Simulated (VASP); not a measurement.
# Gap of Y2Ti2S2O5, level by level, part 3 of 4

How does the gap of Y2Ti2S2O5 depend on the functional? The start is a computed cell from the Materials Project.

VASP 6.6.1, plane waves and PAW; the level of theory is named at each step.

So far, least gap on mesh and path (eV): step 2 (bands, level LDA, k 4×4×4) 0.659; step 3 (bands, level r2SCAN, k 4×4×4) 1.19; step 4 (bands, level TB-mBJ, k 4×4×4) 1.67.

**5. Bands with SCAN, k 4×4×4**

This step: SCAN; plane waves and PAW (Y_sv, Ti_sv, S, O) (VASP 6.6.1).

SCAN adds the kinetic-energy density; it is numerically more delicate than r2SCAN.

Contents of INCAR:

```
SYSTEM = Y2Ti2S2O5
PREC = Accurate
ENCUT = 520
EDIFF = 1E-06
NELM = 100
ISMEAR = 0
SIGMA = 0.02
LREAL = .FALSE.
ALGO = Normal
METAGGA = SCAN
LASPH = .TRUE.
NBANDS = 70
LORBIT = 11
LWAVE = .FALSE.
LCHARG = .FALSE.
KPAR = 8
```

Contents of POSCAR:

```
Y2Ti2S2O5
1.0
    0.0000000000     -3.7960040000      0.0000000000
   -3.7960040000      0.0000000000      0.0000000000
    1.8980020000     -1.8980020000    -11.5453300000
Y Ti S O
2 2 2 5
Direct
    0.6666980000      0.3333020000      0.6666040000
    0.3333020000      0.6666980000      0.3333960000
    0.9214930000      0.0785070000      0.1570140000
    0.0785070000      0.9214930000      0.8429860000
    0.7947520000      0.2052480000      0.4104960000
    0.2052480000      0.7947520000      0.5895040000
    0.0000000000      0.0000000000      0.0000000000
    0.9008050000      0.5991950000      0.1983900000
    0.5991950000      0.9008050000      0.8016100000
    0.4008050000      0.0991950000      0.1983900000
    0.0991950000      0.4008050000      0.8016100000
```

Contents of KPOINTS:

```
Automatic mesh
0
Gamma
4 4 4
0 0 0
```

Contents of KPOINTS_OPT:

```
Line mode
12
Line-mode
Reciprocal
  0.00000000   0.00000000   0.00000000 GAMMA
 -0.50000000  -0.50000000   0.00000000 X

 -0.50000000  -0.50000000   0.00000000 X
 -0.48648704  -0.51351296   0.01351296 Y

 -0.48648704  -0.51351296   0.01351296 Y
  0.00000000  -0.51351296   0.25675648 S

  0.00000000  -0.51351296   0.25675648 S
  0.00000000   0.00000000   0.00000000 GAMMA

  0.00000000   0.00000000   0.00000000 GAMMA
  0.00000000   0.00000000  -0.50000000 Z

  0.00000000   0.00000000  -0.50000000 Z
  0.00000000  -0.48648704  -0.25675648 S1

  0.00000000  -0.48648704  -0.25675648 S1
  0.00000000  -0.50000000   0.00000000 N

  0.00000000  -0.50000000   0.00000000 N
 -0.50000000  -0.50000000  -0.25000000 P

 -0.50000000  -0.50000000  -0.25000000 P
 -0.48648704  -0.48648704  -0.50000000 Y1

 -0.48648704  -0.48648704  -0.50000000 Y1
  0.00000000   0.00000000  -0.50000000 Z

 -0.50000000  -0.50000000   0.00000000 X
 -0.50000000  -0.50000000  -0.25000000 P
```

Potentials, in the order of the species: Y_sv, Ti_sv, S and O (PBE family, release 64).

The run is started by

```
$ mpirun -np 8 vasp_std
```

What it wrote:

```text
[... set-up lines as in an earlier step ...]
 entering main loop
       N       E                     dE             d eps       ncg     rms          rms(c)
DAV:   1     0.833875837293E+03    0.83388E+03   -0.42319E+04  1820   0.135E+03
DAV:   2    -0.822873134673E+02   -0.91616E+03   -0.84791E+03  1914   0.395E+02
DAV:   3    -0.208110573654E+03   -0.12582E+03   -0.12294E+03  2278   0.143E+02
DAV:   4    -0.220120001928E+03   -0.12009E+02   -0.11908E+02  3176   0.364E+01
[...]
DAV:  18    -0.173673841089E+03   -0.54173E-05   -0.47892E-07  1276   0.302E-03    0.119E-03
DAV:  19    -0.173673839934E+03    0.11555E-05   -0.12638E-07  1208   0.219E-03    0.593E-04
DAV:  20    -0.173673839988E+03   -0.53858E-07   -0.34102E-08  1132   0.800E-04
   1 F= -.17367384E+03 E0= -.17367384E+03  d E =-.878756E-29
 Start KPOINTS_OPT (optional k-point list driver)
k-point batch [1-13\132]
       N       E                     dE             ncg
DAV:   1    -0.185706392058E+04   -0.25753E+05     1820
DAV:   2    -0.132279297478E+05   -0.11371E+05     1932
DAV:   3    -0.147341977948E+05   -0.15063E+04     2290
DAV:   4    -0.148875853464E+05   -0.15339E+03     2744
DAV:   5    -0.148951262144E+05   -0.75409E+01     2456
DAV:   6    -0.148952999038E+05   -0.17369E+00     2592
DAV:   7    -0.148953039664E+05   -0.40626E-02     2400
DAV:   8    -0.148953040259E+05   -0.59517E-04     2552
DAV:   9    -0.148953040268E+05   -0.86878E-06     1704
[...]
k-point batch [131-132\132]
       N       E                     dE             ncg
DAV:   1     0.320450515494E+05   -0.68161E+04      280
DAV:   2     0.303020982264E+05   -0.17430E+04      296
DAV:   3     0.300666434261E+05   -0.23545E+03      364
DAV:   4     0.300436636073E+05   -0.22980E+02      408
DAV:   5     0.300426026527E+05   -0.10610E+01      392
DAV:   6     0.300425787519E+05   -0.23901E-01      386
DAV:   7     0.300425781389E+05   -0.61295E-03      384
DAV:   8     0.300425781302E+05   -0.87006E-05      376
DAV:   9     0.300425781301E+05   -0.14564E-06      288
```

It took 6.1 min on 8 MPI ranks of Intel Xeon 6975P-C (Granite Rapids), shared host; peak memory 4 GiB.

From OUTCAR (step 5):

```text
  Total       -3.4991582     -3.4991582     -3.5706780      0.0000000      0.0000000     -0.0000000
  in kB      -33.6988041    -33.6988041    -34.3875788      0.0000000      0.0000000     -0.0000000
  external PRESSURE =     -33.9283957 kB  Pullay stress =       0.0000000 kB

 POSITION                                       TOTAL-FORCE (eV/Angst)
 -----------------------------------------------------------------------------------
     -0.00000     -3.79600     -7.69616        -0.000000      0.000000     -0.207363
     -1.89800     -1.89800     -3.84917         0.000000     -0.000000      0.207363
     -0.00000     -3.79600     -1.81278         0.000000     -0.000000      0.137931
     -1.89800     -1.89800     -9.73255        -0.000000      0.000000     -0.137931
      0.00000     -3.79600     -4.73931         0.000000     -0.000000      0.161422
     -1.89800     -1.89800     -6.80602        -0.000000      0.000000     -0.161422
      0.00000      0.00000      0.00000         0.000000      0.000000     -0.000000
     -1.89800     -3.79600     -2.29048         0.000000     -0.000000     -0.081940
     -1.89800     -3.79600     -9.25485        -0.000000      0.000000      0.081940
      0.00000     -1.89800     -2.29048         0.000000     -0.000000     -0.081940
      0.00000     -1.89800     -9.25485        -0.000000      0.000000      0.081940
 -----------------------------------------------------------------------------------
    total drift:                                0.000000      0.000000     -0.000000

  FREE ENERGIE OF THE ION-ELECTRON SYSTEM (eV)
  ---------------------------------------------------
  free  energy   TOTEN  =      -173.6738399878 eV

  energy  without entropy=     -173.6738399878  energy(sigma->0) =     -173.67383999

[... 2 parts as in an earlier step ...]

[... 1 further part left out ...]
[key lines of the parts left out:]
E-fermi :   3.9942
```

At this level the cell is under a tension of 3.4 GPa, so at these settings it is away from equilibrium.

Electronic bands along the path, in eV, zero at the valence-band top; v1 is the highest filled band, c1 the lowest empty one:

| point | v4 | v3 | v2 | v1 | c1 | c2 | c3 | c4 |
| --- | --- | --- | --- | --- | --- | --- | --- | --- |
| Γ | -1.29 | -0.28 | 0.00 | 0.00 | 1.20 | 1.22 | 2.40 | 2.40 |
| 0.45 of the way | -1.78 | -1.08 | -0.66 | -0.54 | 1.71 | 1.94 | 2.23 | 2.32 |
| X | -1.48 | -1.47 | -1.22 | -1.20 | 2.05 | 2.05 | 2.76 | 3.14 |
| 0.45 of the way | -1.48 | -1.48 | -1.22 | -1.20 | 2.05 | 2.05 | 2.76 | 3.14 |
| Y | -1.48 | -1.48 | -1.22 | -1.20 | 2.05 | 2.05 | 2.76 | 3.14 |
| 0.45 of the way | -1.37 | -1.35 | -1.21 | -1.15 | 1.85 | 2.01 | 2.64 | 2.83 |
| S | -1.39 | -1.35 | -0.87 | -0.83 | 2.02 | 2.46 | 2.57 | 2.60 |
| 0.55 of the way | -1.42 | -0.79 | -0.61 | -0.23 | 1.79 | 1.89 | 1.91 | 2.43 |
| Γ | -1.29 | -0.28 | 0.00 | 0.00 | 1.20 | 1.22 | 2.40 | 2.40 |
| 0.45 of the way | -1.28 | -0.32 | 0.00 | 0.00 | 1.20 | 1.22 | 2.40 | 2.41 |
| Z | -1.28 | -0.37 | 0.00 | 0.00 | 1.20 | 1.22 | 2.41 | 2.41 |
| 0.45 of the way | -1.41 | -0.77 | -0.57 | -0.29 | 1.79 | 1.83 | 1.86 | 2.43 |
| S1 | -1.39 | -1.35 | -0.87 | -0.83 | 2.02 | 2.46 | 2.57 | 2.60 |
| 0.55 of the way | -1.38 | -1.36 | -0.90 | -0.80 | 2.02 | 2.46 | 2.57 | 2.60 |
| N | -1.37 | -1.37 | -0.92 | -0.78 | 2.02 | 2.46 | 2.57 | 2.60 |
| 0.45 of the way | -1.39 | -1.36 | -1.14 | -1.03 | 1.88 | 2.01 | 2.69 | 2.76 |
| P | -1.48 | -1.47 | -1.21 | -1.21 | 2.05 | 2.05 | 2.77 | 3.08 |
| 0.45 of the way | -1.48 | -1.48 | -1.22 | -1.20 | 2.05 | 2.05 | 2.77 | 3.10 |
| Y1 | -1.48 | -1.48 | -1.22 | -1.20 | 2.05 | 2.05 | 2.76 | 3.14 |
| 0.45 of the way | -1.70 | -1.12 | -0.87 | -0.78 | 1.72 | 1.89 | 2.38 | 2.52 |
| Z | -1.28 | -0.37 | 0.00 | 0.00 | 1.20 | 1.22 | 2.41 | 2.41 |
| jump to X | -1.48 | -1.47 | -1.22 | -1.20 | 2.05 | 2.05 | 2.76 | 3.14 |
| 0.45 of the way | -1.48 | -1.47 | -1.22 | -1.20 | 2.05 | 2.05 | 2.77 | 3.10 |
| P | -1.48 | -1.47 | -1.21 | -1.21 | 2.05 | 2.05 | 2.77 | 3.08 |

Of the projections kept (Y, Ti, S, O), the largest for each band there; the rest of the weight can lie on other orbitals:

| point | v4 | v3 | v2 | v1 | c1 | c2 | c3 | c4 |
| --- | --- | --- | --- | --- | --- | --- | --- | --- |
| Γ | S 0.63 | S 0.71 | S 0.78 | S 0.78 | Ti 0.98 | Ti 0.98 | Ti 0.88 | Ti 0.88 |
| X | O 0.94 | O 0.94 | S 0.66 | S 0.63 | Ti 0.89 | Ti 0.89 | Ti 0.83 | Ti 0.85 |
| Y | O 0.93 | O 0.94 | S 0.64 | S 0.63 | Ti 0.89 | Ti 0.89 | Ti 0.83 | Ti 0.85 |
| S | S 0.65 | S 0.65 | S 0.63 | S 0.59 | Ti 0.86 | Ti 0.88 | Ti 0.84 | Ti 0.84 |
| Γ | S 0.63 | S 0.71 | S 0.78 | S 0.78 | Ti 0.98 | Ti 0.98 | Ti 0.88 | Ti 0.88 |
| Z | S 0.61 | S 0.71 | S 0.78 | S 0.78 | Ti 0.98 | Ti 0.98 | Ti 0.88 | Ti 0.88 |

The gap is 1.20 eV, direct at Γ. Against LDA that is +0.54 eV; this run took 3.1 times the core time.

**6. Starting orbitals for the hybrid**

This step: LDA; plane waves and PAW (Y_sv, Ti_sv, S, O) (VASP 6.6.1).

A hybrid converges badly from random orbitals, so a cheap semilocal run writes a WAVECAR on the same mesh first.

Contents of INCAR:

```
SYSTEM = Y2Ti2S2O5
PREC = Accurate
ENCUT = 520
EDIFF = 1E-05
NELM = 100
ISMEAR = 0
SIGMA = 0.02
LREAL = .FALSE.
ALGO = Normal
GGA = CA
NBANDS = 55
LASPH = .TRUE.
LORBIT = 11
LWAVE = .TRUE.
LCHARG = .FALSE.
KPAR = 8
```

POSCAR is that of step 5.

KPOINTS is that of step 5.

The run is started by

```
$ mpirun -np 8 vasp_std
```

What it wrote:

```text
[banner, memory and clock lines left out]
running    8 mpi-ranks, on    1 nodes
 distrk:  each k-point on    1 cores,    8 groups
 distr:  one band on    1 cores,    1 groups

 POSCAR found type information on POSCAR Y TiS O
 POSCAR found :  4 types and      11 ions
 [... a notice as in an earlier step ...]

 [... a notice as in an earlier step ...]

 LDA part: xc-table for (Slater(with rela. corr.)+CA(PZ))
 , standard interpolation
 POSCAR, INCAR and KPOINTS ok, starting setup
 FFT: planning ... GRIDC
 FFT: planning ... GRID_SOFT
 FFT: planning ... GRID
 WAVECAR not read
 entering main loop
       N       E                     dE             d eps       ncg     rms          rms(c)
DAV:   1     0.966790078940E+03    0.96679E+03   -0.43622E+04  1430   0.168E+03
DAV:   2     0.266826414524E+02   -0.94011E+03   -0.89987E+03  1612   0.481E+02
DAV:   3    -0.112136609050E+03   -0.13882E+03   -0.13711E+03  1873   0.170E+02
DAV:   4    -0.122794713490E+03   -0.10658E+02   -0.10640E+02  2332   0.444E+01
DAV:   5    -0.123341652456E+03   -0.54694E+00   -0.54672E+00  2092   0.787E+00    0.501E+01
DAV:   6    -0.102668059362E+03    0.20674E+02   -0.12076E+02  2144   0.680E+01    0.354E+01
DAV:   7    -0.102980370936E+03   -0.31231E+00   -0.29831E+01  1948   0.293E+01    0.262E+01
DAV:   8    -0.103510708057E+03   -0.53034E+00   -0.12843E+01  2029   0.229E+01    0.111E+01
DAV:   9    -0.102299580035E+03    0.12111E+01   -0.87138E+00  1996   0.169E+01    0.176E+00
DAV:  10    -0.102284179723E+03    0.15400E-01   -0.50330E-01  1896   0.366E+00    0.100E+00
DAV:  11    -0.102280851159E+03    0.33286E-02   -0.59726E-02  1858   0.147E+00    0.596E-01
DAV:  12    -0.102279843239E+03    0.10079E-02   -0.12443E-02  1895   0.662E-01    0.207E-01
DAV:  13    -0.102279886011E+03   -0.42771E-04   -0.26604E-03  2198   0.240E-01    0.120E-01
DAV:  14    -0.102279907786E+03   -0.21775E-04   -0.53267E-04  2068   0.135E-01    0.500E-02
DAV:  15    -0.102279914055E+03   -0.62690E-05   -0.13877E-04  1839   0.738E-02    0.270E-02
DAV:  16    -0.102279910586E+03    0.34693E-05   -0.49443E-05  1676   0.449E-02
   1 F= -.10227991E+03 E0= -.10227991E+03  d E =-.406997E-33
 writing wavefunctions
```

Run time: 21 s. Hardware: 8 MPI ranks; peak memory 2.5 GiB; 2.1 min of CPU time.

OUTCAR, selected parts (step 6):

```text
   k-points           NKPTS =     13   k-points in BZ     NKDIM =     13   number of bands    NBANDS=     55

   NELECT =      88.0000    total number of electrons

 E-fermi :   4.0094

 k-point     1 :       0.0000    0.0000    0.0000
  band No.  band energies     occupation
    ...
     40       2.5553      2.00000
     41       2.5553      2.00000
     42       3.5128      2.00000
     43       3.8417      2.00000
     44       3.8417      2.00000
     45       4.5008      0.00000
     46       4.5251      0.00000
     47       5.7598      0.00000
     48       5.7598      0.00000
     49       6.1218      0.00000
    ...

  Total       -9.1875397     -9.1875397     -8.9853907      0.0000000      0.0000000     -0.0000000
  in kB      -88.4810232    -88.4810232    -86.5342185      0.0000000      0.0000000     -0.0000000
  external PRESSURE =     -87.8320883 kB  Pullay stress =       0.0000000 kB

 POSITION                                       TOTAL-FORCE (eV/Angst)
 -----------------------------------------------------------------------------------
     -0.00000     -3.79600     -7.69616        -0.000000      0.000000     -0.417456
     -1.89800     -1.89800     -3.84917         0.000000     -0.000000      0.417456
     -0.00000     -3.79600     -1.81278        -0.000000      0.000000     -0.017546
     -1.89800     -1.89800     -9.73255         0.000000     -0.000000      0.017546
      0.00000     -3.79600     -4.73931         0.000000     -0.000000      0.119231
     -1.89800     -1.89800     -6.80602        -0.000000      0.000000     -0.119231
      0.00000      0.00000      0.00000         0.000000      0.000000      0.000000
     -1.89800     -3.79600     -2.29048         0.000000     -0.000000     -0.164382
     -1.89800     -3.79600     -9.25485        -0.000000      0.000000      0.164382
      0.00000     -1.89800     -2.29048         0.000000     -0.000000     -0.164382
      0.00000     -1.89800     -9.25485        -0.000000      0.000000      0.164382
 -----------------------------------------------------------------------------------
    total drift:                                0.000000      0.000000     -0.000000

  FREE ENERGIE OF THE ION-ELECTRON SYSTEM (eV)
  ---------------------------------------------------
  free  energy   TOTEN  =      -102.2799105856 eV

  energy  without entropy=     -102.2799105856  energy(sigma->0) =     -102.27991059

[... 7 parts as in an earlier step ...]

[... 9 further parts left out ...]
```

The gap is read on the k-mesh alone, so it is an upper bound where the band edges lie off the mesh.

A gap read on the k-mesh alone can miss the band edges.

Numbers from this step:

```
electronic steps               : 16
bands                          : 55
free energy (TOTEN)            : -102.2799 eV
Fermi energy                   : 4.009 eV
pressure                       : -8.783 GPa
gap on the k-mesh              : 0.6591 eV
least direct gap on the k-mesh : 0.6591 eV
```

Force by atom:

| atom | x (eV/Å) | y (eV/Å) | z (eV/Å) | size |
| --- | --- | --- | --- | --- |
| Y1 | 0.000 | 0.000 | -0.417 | 0.417 |
| Y2 | 0.000 | 0.000 | 0.417 | 0.417 |
| Ti3 | 0.000 | 0.000 | -0.018 | 0.018 |
| Ti4 | 0.000 | 0.000 | 0.018 | 0.018 |
| S5 | 0.000 | 0.000 | 0.119 | 0.119 |
| S6 | 0.000 | 0.000 | -0.119 | 0.119 |
| O7 | 0.000 | 0.000 | 0.000 | 0.000 |
| O8 | 0.000 | 0.000 | -0.164 | 0.164 |
| O9 | 0.000 | 0.000 | 0.164 | 0.164 |
| O10 | 0.000 | 0.000 | -0.164 | 0.164 |
| O11 | 0.000 | 0.000 | 0.164 | 0.164 |

**7. Bands with HSE06, k 4×4×4**

This step: HSE06; plane waves and PAW (Y_sv, Ti_sv, S, O) (VASP 6.6.1).

HSE06 mixes in a quarter of exact exchange at short range, at far higher cost; in semiconductors this cures much of the gap error, while metals seldom gain.

Contents of INCAR:

```
SYSTEM = Y2Ti2S2O5
PREC = Accurate
ENCUT = 520
EDIFF = 1E-06
NELM = 100
ISMEAR = 0
SIGMA = 0.02
LREAL = .FALSE.
ALGO = Normal
LHFCALC = .TRUE.
AEXX = 0.25
GGA = PE
HFSCREEN = 0.2
LASPH = .TRUE.
NBANDS = 55
PRECFOCK = Fast
LORBIT = 11
LWAVE = .FALSE.
LCHARG = .FALSE.
KPAR = 8
```

POSCAR is that of step 6.

KPOINTS is that of step 6.

KPOINTS_OPT, as its differences from that of step 5:

```diff
@@ -1,3 +1,3 @@
 Line mode
-12
+6
 Line-mode
```

The WAVECAR or CHGCAR of an earlier step is read.

The run is started by

```
$ mpirun -np 8 vasp_std
```

What it wrote:

```text
[banner, memory and clock lines left out]
running    8 mpi-ranks, on    1 nodes
[...]
[... a notice as in an earlier step ...]

 LDA part: xc-table for (Slater+PW92), standard interpolation
 found WAVECAR, reading the header
 POSCAR, INCAR and KPOINTS ok, starting setup
[...]
reading WAVECAR
 the WAVECAR file was read successfully
 initial charge from wavefunction
 entering main loop
       N       E                     dE             d eps       ncg     rms          rms(c)
DAV:   1    -0.113834626173E+03   -0.11383E+03   -0.66737E+00  1566   0.151E+01    0.598E+00
DAV:   2    -0.113402878397E+03    0.43175E+00   -0.11904E+00  1987   0.950E+00    0.279E+00
DAV:   3    -0.113456784972E+03   -0.53907E-01   -0.33753E-01  1862   0.264E+00    0.220E+00
DAV:   4    -0.113438660757E+03    0.18124E-01   -0.69017E-02  1881   0.218E+00    0.125E+00
[...]
DAV:  12    -0.113440396099E+03   -0.21320E-05   -0.13785E-06  1120   0.804E-03    0.114E-02
DAV:  13    -0.113440397326E+03   -0.12277E-05   -0.78278E-07   904   0.494E-03    0.684E-03
DAV:  14    -0.113440398002E+03   -0.67571E-06   -0.41976E-07   890   0.373E-03
   1 F= -.11344040E+03 E0= -.11344040E+03  d E =-.176055E-48
 Start KPOINTS_OPT (optional k-point list driver)
k-point batch [1-13\66]
       N       E                     dE             ncg
DAV:   1    -0.133459479687E+04   -0.34468E+05     1430
DAV:   2    -0.137699593437E+05   -0.12435E+05     1437
DAV:   3    -0.159082432662E+05   -0.21383E+04     1869
DAV:   4    -0.162779265280E+05   -0.36968E+03     2035
[...]
DAV:   9    -0.163064291310E+05   -0.91854E-04     2023
DAV:  10    -0.163064291367E+05   -0.56252E-05     1249
DAV:  11    -0.163064291372E+05   -0.50446E-06     1147
[...]
k-point batch [53-65\66]
       N       E                     dE             ncg
```

It took 1.5 h on 8 MPI ranks.

The run was cut off at its time limit.

More ranks or a longer limit would be the way on.

(Part 3 of 4 ends here.)

[Lines on the potential files, build, host, timing and source positions are cut from VASP's logs without a mark.]

[Logs are printed without paths, hosts, clocks, repeated set-up lines and the standing remarks that a program may print on its own settings, such as how far it seeks lower states.]

[Hosts, paths, dates, database ids (printed as entryN), source tags and the programs' standing remarks are cut or masked in the printed files.]

[A measured line is paired with the nearest computed mode of its activity, which favours agreement.]

[In band tables of VASP the shares of atoms and orbitals are scaled to a sum of 1 inside the atoms' spheres.]
